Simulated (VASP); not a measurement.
# Lu3AlN (P4/mmm) in VASP: notebook

The runs below take Lu3AlN through single point, with PBEsol.

Everything below comes from runs of VASP 6.6.1. Logs are shortened: lines on timing, memory, paths and dates and some standing lists are left out, and cuts for length are marked.

**1. The cell of the first run**

Symmetry: P4/mmm, No. 123, tetragonal system. Conventional cell: a = 4.649 Å, b = 4.649 Å, c = 4.603 Å, α = 90.00°, β = 90.00°, γ = 90.00°. Within 3.0 Å of Lu (site symmetry 4/mmm) lie 2 N at 2.30 Å. Lu (site symmetry mmm) has 2 N at 2.32 Å within 3.1 Å. Al (site symmetry 4/mmm) has 12 Lu at 3.27 to 3.29 Å and 8 N at 4.01 Å within 4.3 Å. Within 3.0 Å of N (site symmetry 4/mmm) lie 6 Lu at 2.30 to 2.32 Å.

**2. Single point, PBEsol**

INCAR reads:

```
SYSTEM = Lu3AlN
PREC = Accurate
ENCUT = 520
EDIFF = 1E-6
ISMEAR = -1
SIGMA = 0.05
LREAL = .False.
LASPH = .True.
NELM = 60
ALGO = Normal
ISIF = 2
LWAVE = .False.
LCHARG = .False.
GGA = PS
NBANDS = 50
```

KPOINTS reads:

```
regular mesh
0
Gamma
  8 8 8
  0 0 0
```

POSCAR reads:

```
Lu3AlN
1.0
    4.6491714000      0.0000000000      0.0000000000
    0.0000000000      4.6491714000      0.0000000000
    0.0000000000      0.0000000000      4.6031400000
Lu Al N
3 1 1
Direct
    0.5000000000      0.5000000000      0.0000000000
    0.5000000000      0.0000000000      0.5000000000
    0.0000000000      0.5000000000      0.5000000000
    0.0000000000      0.0000000000      0.0000000000
    0.5000000000      0.5000000000      0.5000000000
```

Potentials or basis: VASP PAW PBE potentials, release 64 (Lu, Al, N).

Command:

```bash
$ cat potpaw_PBE.64/Lu/POTCAR potpaw_PBE.64/Al/POTCAR potpaw_PBE.64/N/POTCAR > POTCAR
$ mpirun -np 1 vasp_std > vasp.out
```

OUTCAR:

```text
SYSTEM = Lu3AlN
   PREC = Accurate
   ENCUT = 520
   EDIFF = 1E-6
   ISMEAR = -1
   LREAL = .False.
   LASPH = .True.
   NELM = 60
   ISIF = 2
   GGA = PS

 ion  position               nearest neighbor table
   1  0.500  0.500  0.000-   5 2.30   5 2.30   2 3.27   2 3.27   3 3.27   3 3.27   2 3.27   2 3.27
                             3 3.27   3 3.27   4 3.29   4 3.29   4 3.29   4 3.29
   2  0.500  0.000  0.500-   5 2.32   5 2.32   1 3.27   1 3.27   4 3.27   1 3.27   4 3.27   1 3.27
                             4 3.27   4 3.27   3 3.29   3 3.29   3 3.29   3 3.29
   3  0.000  0.500  0.500-   5 2.32   5 2.32   1 3.27   1 3.27   4 3.27   4 3.27   4 3.27   1 3.27
                             4 3.27   1 3.27   2 3.29   2 3.29   2 3.29   2 3.29
   4  0.000  0.000  0.000-   2 3.27   3 3.27   2 3.27   3 3.27   3 3.27   3 3.27   2 3.27   2 3.27
                             1 3.29   1 3.29   1 3.29   1 3.29
   5  0.500  0.500  0.500-   1 2.30   1 2.30   3 2.32   2 2.32   2 2.32   3 2.32

  LATTYP: Found a simple tetragonal cell.
 ALAT       =     4.6491714000
 C/A-ratio  =     0.9900990099

  Lattice vectors:

 A1 = (   4.6491714000,   0.0000000000,   0.0000000000)
 A2 = (   0.0000000000,   4.6491714000,   0.0000000000)
 A3 = (   0.0000000000,   0.0000000000,   4.6031400000)

Analysis of symmetry for initial positions (statically):
=====================================================================
 Subroutine PRICEL returns:
 Original cell was already a primitive cell.

 Routine SETGRP: Setting up the symmetry group for a
 simple tetragonal supercell.

 Subroutine GETGRP returns: Found 16 space group operations
 (whereof 16 operations were pure point group operations)
 out of a pool of 16 trial point group operations.

The static configuration has the point symmetry D_4h.

Analysis of symmetry for dynamics (positions and initial velocities):
=====================================================================
 Subroutine PRICEL returns:
 Original cell was already a primitive cell.

 Routine SETGRP: Setting up the symmetry group for a
 simple tetragonal supercell.

 Subroutine GETGRP returns: Found 16 space group operations
 (whereof 16 operations were pure point group operations)
 out of a pool of 16 trial point group operations.

The dynamic configuration has the point symmetry D_4h.

 Subroutine INISYM returns: Found 16 space group operations
 (whereof 16 operations are pure point group operations),
 and found     1 'primitive' translations

----------------------------------------------------------------------------------------

                                     Primitive cell

  volume of cell :      99.4959

[... 93 lines left out ...]
   NELM   =     60;   NELMIN=  2; NELMDL= -5     # of ELM steps
   EDIFF  = 0.1E-05   stopping-criterion for ELM
   LREAL  =      F    real-space projection
   EDIFFG = 0.1E-04   stopping-criterion for IOM
   NSW    =      0    number of steps for IOM
   IBRION =     -1    ionic relax: 0-MD 1-quasi-New 2-CG
   NFREE  =      0    steps in history (QN), initial steepest desc. (CG)
   ISIF   =      2    stress and relaxation
   ISYM   =      2    0-nonsym 1-usesym 2-fastsym
   POTIM  = 0.5000    time-step for ionic-motion
   TEBEG  =    0.0;   TEEND  =   0.0 temperature during run
   PSTRESS=    0.0 pullay stress
   NELECT =      83.0000    total number of electrons
   NUPDOWN=      -1.0000    fix difference up-down
   EMIN   =  10.00;   EMAX   =-10.00  energy-range for DOS
   EFERMI =   0.00;   METHOD = LEGACY
   ISMEAR =    -1;   SIGMA  =   0.05  broadening in eV -4-tet -1-fermi 0-gaus
   EFERMI_NEDOS =   21; number of points for ismear=-14 and -15
   IALGO  =     38    algorithm
   IMIX   =      4    mixing-type and parameters
     AMIX     =   0.40;   BMIX     =  1.00
     AMIX_MAG =   1.60;   BMIX_MAG =  1.00
  volume/ion in A,a.u.               =      19.90       134.29
  Fermi-wavevector in a.u.,A,eV,Ry     =   1.541106  2.912268 32.313929  2.375007
  Thomas-Fermi vector in A             =   2.647099
   LORBIT       =      0    0 simple, 1 ext, 2 COOP (PROOUT), +10 PAW based schemes
   GGA     = PS    functional components
   LHFCALC =     F    Hartree Fock is set to
   AEXX    =    0.0000 exact exchange contribution
   IVDW    =     0    specifies the selected vdW correction
   LEPSILON=     F    determine dielectric tensor
   LRPA    =     F    only Hartree local field effects (RPA)
 non-spin polarized calculation
  energy-cutoff  :      520.00
  volume of cell :       99.50
 maximum number of plane-waves:      2706
 NGX is ok and might be reduce to    36
   NGX = 17   NGY = 17   NGZ = 17

 number of electron      83.0000025 magnetization

 Free energy of the ion-electron system (eV)
  ---------------------------------------------------
  ext. energy  EPLUGINS =         0.00000000
  ---------------------------------------------------
  free energy    TOTEN  =       -32.45649967 eV

  energy without entropy =      -32.43928095  energy(sigma->0) =      -32.44789031

 E-fermi :   3.8712     XC(G=0): -11.2983

 val. band max:        3.8503189396   @ k =   0.2500   0.2500   0.1250
 cond. band min:       3.9070642666   @ k =   0.5000   0.0000   0.1250
 fundamental gap:      0.0567453270
 Fermi energy:         3.8711668534

 k-point     1 :       0.0000    0.0000    0.0000
  band No.  band energies     occupation
      1     -52.2761      2.00000
      2     -52.2214      2.00000
      3     -52.1948      2.00000
      4     -23.2838      2.00000
      5     -23.2838      2.00000
      6     -23.2771      2.00000
[... 1261 lines left out ...]
     49       7.4096      0.00000
     50       8.0650      0.00000

 [... further k-points ...]
[... 5 lines left out ...]
  --------------------------------------------------------------------------------------
  -------------------------------------------------------------------------------------
  Total       -2.2813740     -2.2813740     -1.2805951      0.0000000     -0.0000000      0.0000000
  in kB      -36.7368384    -36.7368384    -20.6213519      0.0000000     -0.0000000      0.0000000
  external PRESSURE =     -31.3650096 kB  Pullay stress =       0.0000000 kB

 VOLUME and BASIS-vectors are now :
 -----------------------------------------------------------------------------
  energy-cutoff  :      520.00
  volume of cell :       99.50
      direct lattice vectors                 reciprocal lattice vectors
     4.649171400  0.000000000  0.000000000     0.215092091  0.000000000  0.000000000
     0.000000000  4.649171400  0.000000000     0.000000000  0.215092091  0.000000000
     0.000000000  0.000000000  4.603140000     0.000000000  0.000000000  0.217243012

 POSITION                                       TOTAL-FORCE (eV/Angst)
 -----------------------------------------------------------------------------------
      2.32459      2.32459      0.00000         0.000000      0.000000      0.000000
      2.32459      0.00000      2.30157         0.000000      0.000000      0.000000
      0.00000      2.32459      2.30157         0.000000      0.000000      0.000000
      0.00000      0.00000      0.00000         0.000000      0.000000      0.000000
      2.32459      2.32459      2.30157         0.000000      0.000000      0.000000
 -----------------------------------------------------------------------------------
    total drift:                                0.000000      0.000000      0.000000

  FREE ENERGIE OF THE ION-ELECTRON SYSTEM (eV)
  ---------------------------------------------------
  free  energy   TOTEN  =       -32.4564996726 eV

  energy  without entropy=      -32.4392809527  energy(sigma->0) =      -32.44789031
```

stdout:

```text
POSCAR found type information on POSCAR LuAlN
 POSCAR found :  3 types and       5 ions
 scaLAPACK will be used
 -----------------------------------------------------------------------------
|                                                                             |
|                                                                             |
|     You enforced a specific xc type in the INCAR file but a different       |
|     I HOPE YOU KNOW WHAT YOU ARE DOING!                                     |
|                                                                             |
 -----------------------------------------------------------------------------

 LDA part: xc-table for (Slater+PW92), standard interpolation
 POSCAR, INCAR and KPOINTS ok, starting setup
 FFT: planning ... GRIDC
 FFT: planning ... GRID_SOFT
 FFT: planning ... GRID
 WAVECAR not read
 entering main loop
```

Run time: 5.5 min. Hardware: 1 thread of Intel Xeon Platinum 8488C (Sapphire Rapids), shared host; peak memory 0.43 GiB.

Results:

- Free energy: -32.4565 eV
- Pressure: -3.1 GPa
- Band gap on the k mesh: zero (an odd number of electrons rules out a gap without spin polarisation)

Stress tensor (GPa, compression positive):
```
-3.67  0.00  0.00
 0.00 -3.67  0.00
 0.00  0.00 -2.06
```

Levels at points of the mesh, in eV from the Fermi level:
```csv
k point,band 38,band 39,band 40,band 41,band 42,band 43,band 44,band 45
"(0.00, 0.00, 0.00)",-2.51,-1.55,-1.50,-0.79,-0.77,-0.77,1.09,1.09
"(0.50, 0.00, 0.00)",-3.03,-2.96,-1.07,-1.00,-0.16,0.17,1.78,2.03
"(0.50, 0.50, 0.00)",-3.43,-2.31,-2.31,-1.20,0.50,1.29,1.29,1.58
"(0.00, 0.00, 0.50)",-3.07,-3.07,-1.07,-1.07,-0.14,0.19,1.90,2.02
"(0.50, 0.00, 0.50)",-3.54,-2.31,-2.30,-1.26,0.53,1.23,1.24,1.54
"(0.50, 0.50, 0.50)",-4.78,-1.09,-1.07,-1.07,0.09,0.20,0.20,1.90
```

Caveat: the cell stands under tension; the PAW data sets were made with another functional, which shifts forces and pressure a little; spin-orbit coupling is left out, which moves the levels of the heavy elements.

**3. Single point, PBEsol**

This run uses another cell than the first one, of 20.30 Å³/atom.

INCAR reads:

```
PREC     = Accurate       # precision mode
ENCUT    = 520            # plane-wave cutoff, eV
EDIFF    = 1E-6           # SCF threshold, eV
ISMEAR   = -1             # smearing method
SIGMA    = 0.05           # smearing width, eV
LREAL    = False          # projectors in reciprocal space
LASPH    = True           # aspherical terms in the spheres
NELM     = 80             # most SCF steps
ALGO     = Normal         # electronic algorithm
ISIF     = 2              # what is computed and relaxed
LWAVE    = False          # write WAVECAR
LCHARG   = False          # write CHGCAR
GGA      = PS             # functional
NBANDS   = 50             # bands
```

KPOINTS reads:

```
regular mesh
0
Gamma
  8 8 8
```

POSCAR, as its differences from that of step 2:

```diff
@@ -2,4 +2,4 @@
 1.0
-    4.6491714000      0.0000000000      0.0000000000
-    0.0000000000      4.6491714000      0.0000000000
+    4.6952028000      0.0000000000      0.0000000000
+    0.0000000000      4.6952028000      0.0000000000
     0.0000000000      0.0000000000      4.6031400000
```

Potentials or basis: VASP PAW PBE potentials, release 64 (Lu, Al, N).

Command:

```bash
$ cat potpaw_PBE.64/Lu/POTCAR potpaw_PBE.64/Al/POTCAR potpaw_PBE.64/N/POTCAR > POTCAR
$ mpirun -np 1 vasp_std > vasp.out
```

It took 5.4 min on 1 thread of Intel Xeon Platinum 8488C (Sapphire Rapids), shared host; peak memory 0.43 GiB.

Results (log left out):

```yaml
Free_energy: -32.3977 eV
Pressure: -4.8 GPa
Band_gap_on_the_k_mesh: zero (an odd number of electrons rules out a gap without spin polarisation)
```

Stress tensor (GPa, compression positive):
```
-5.83  0.00  0.00
 0.00 -5.83  0.00
 0.00  0.00 -2.85
```

Levels at points of the mesh, in eV from the Fermi level:
```
           k point  band 38  band 39  band 40  band 41  band 42  band 43  band 44  band 45
(0.00, 0.00, 0.00)    -2.49    -1.55    -1.46    -0.78    -0.73    -0.73     1.01     1.01
(0.50, 0.00, 0.00)    -3.07    -2.92    -1.09    -0.94    -0.15     0.16     1.70     2.01
(0.50, 0.50, 0.00)    -3.37    -2.31    -2.31    -1.14     0.41     1.29     1.29     1.54
(0.00, 0.00, 0.50)    -3.13    -3.13    -1.09    -1.09    -0.12     0.19     1.93     1.98
(0.50, 0.00, 0.50)    -3.58    -2.29    -2.27    -1.26     0.47     1.18     1.19     1.45
(0.50, 0.50, 0.50)    -4.82    -1.13    -1.10    -1.10     0.01     0.21     0.21     1.80
```

Caveat: the cell stands under tension; the PAW data sets were made with another functional, which shifts forces and pressure a little; spin-orbit coupling is left out, which moves the levels of the heavy elements.

The gap in the log of VASP goes by the Fermi energy; the results here count the filled bands.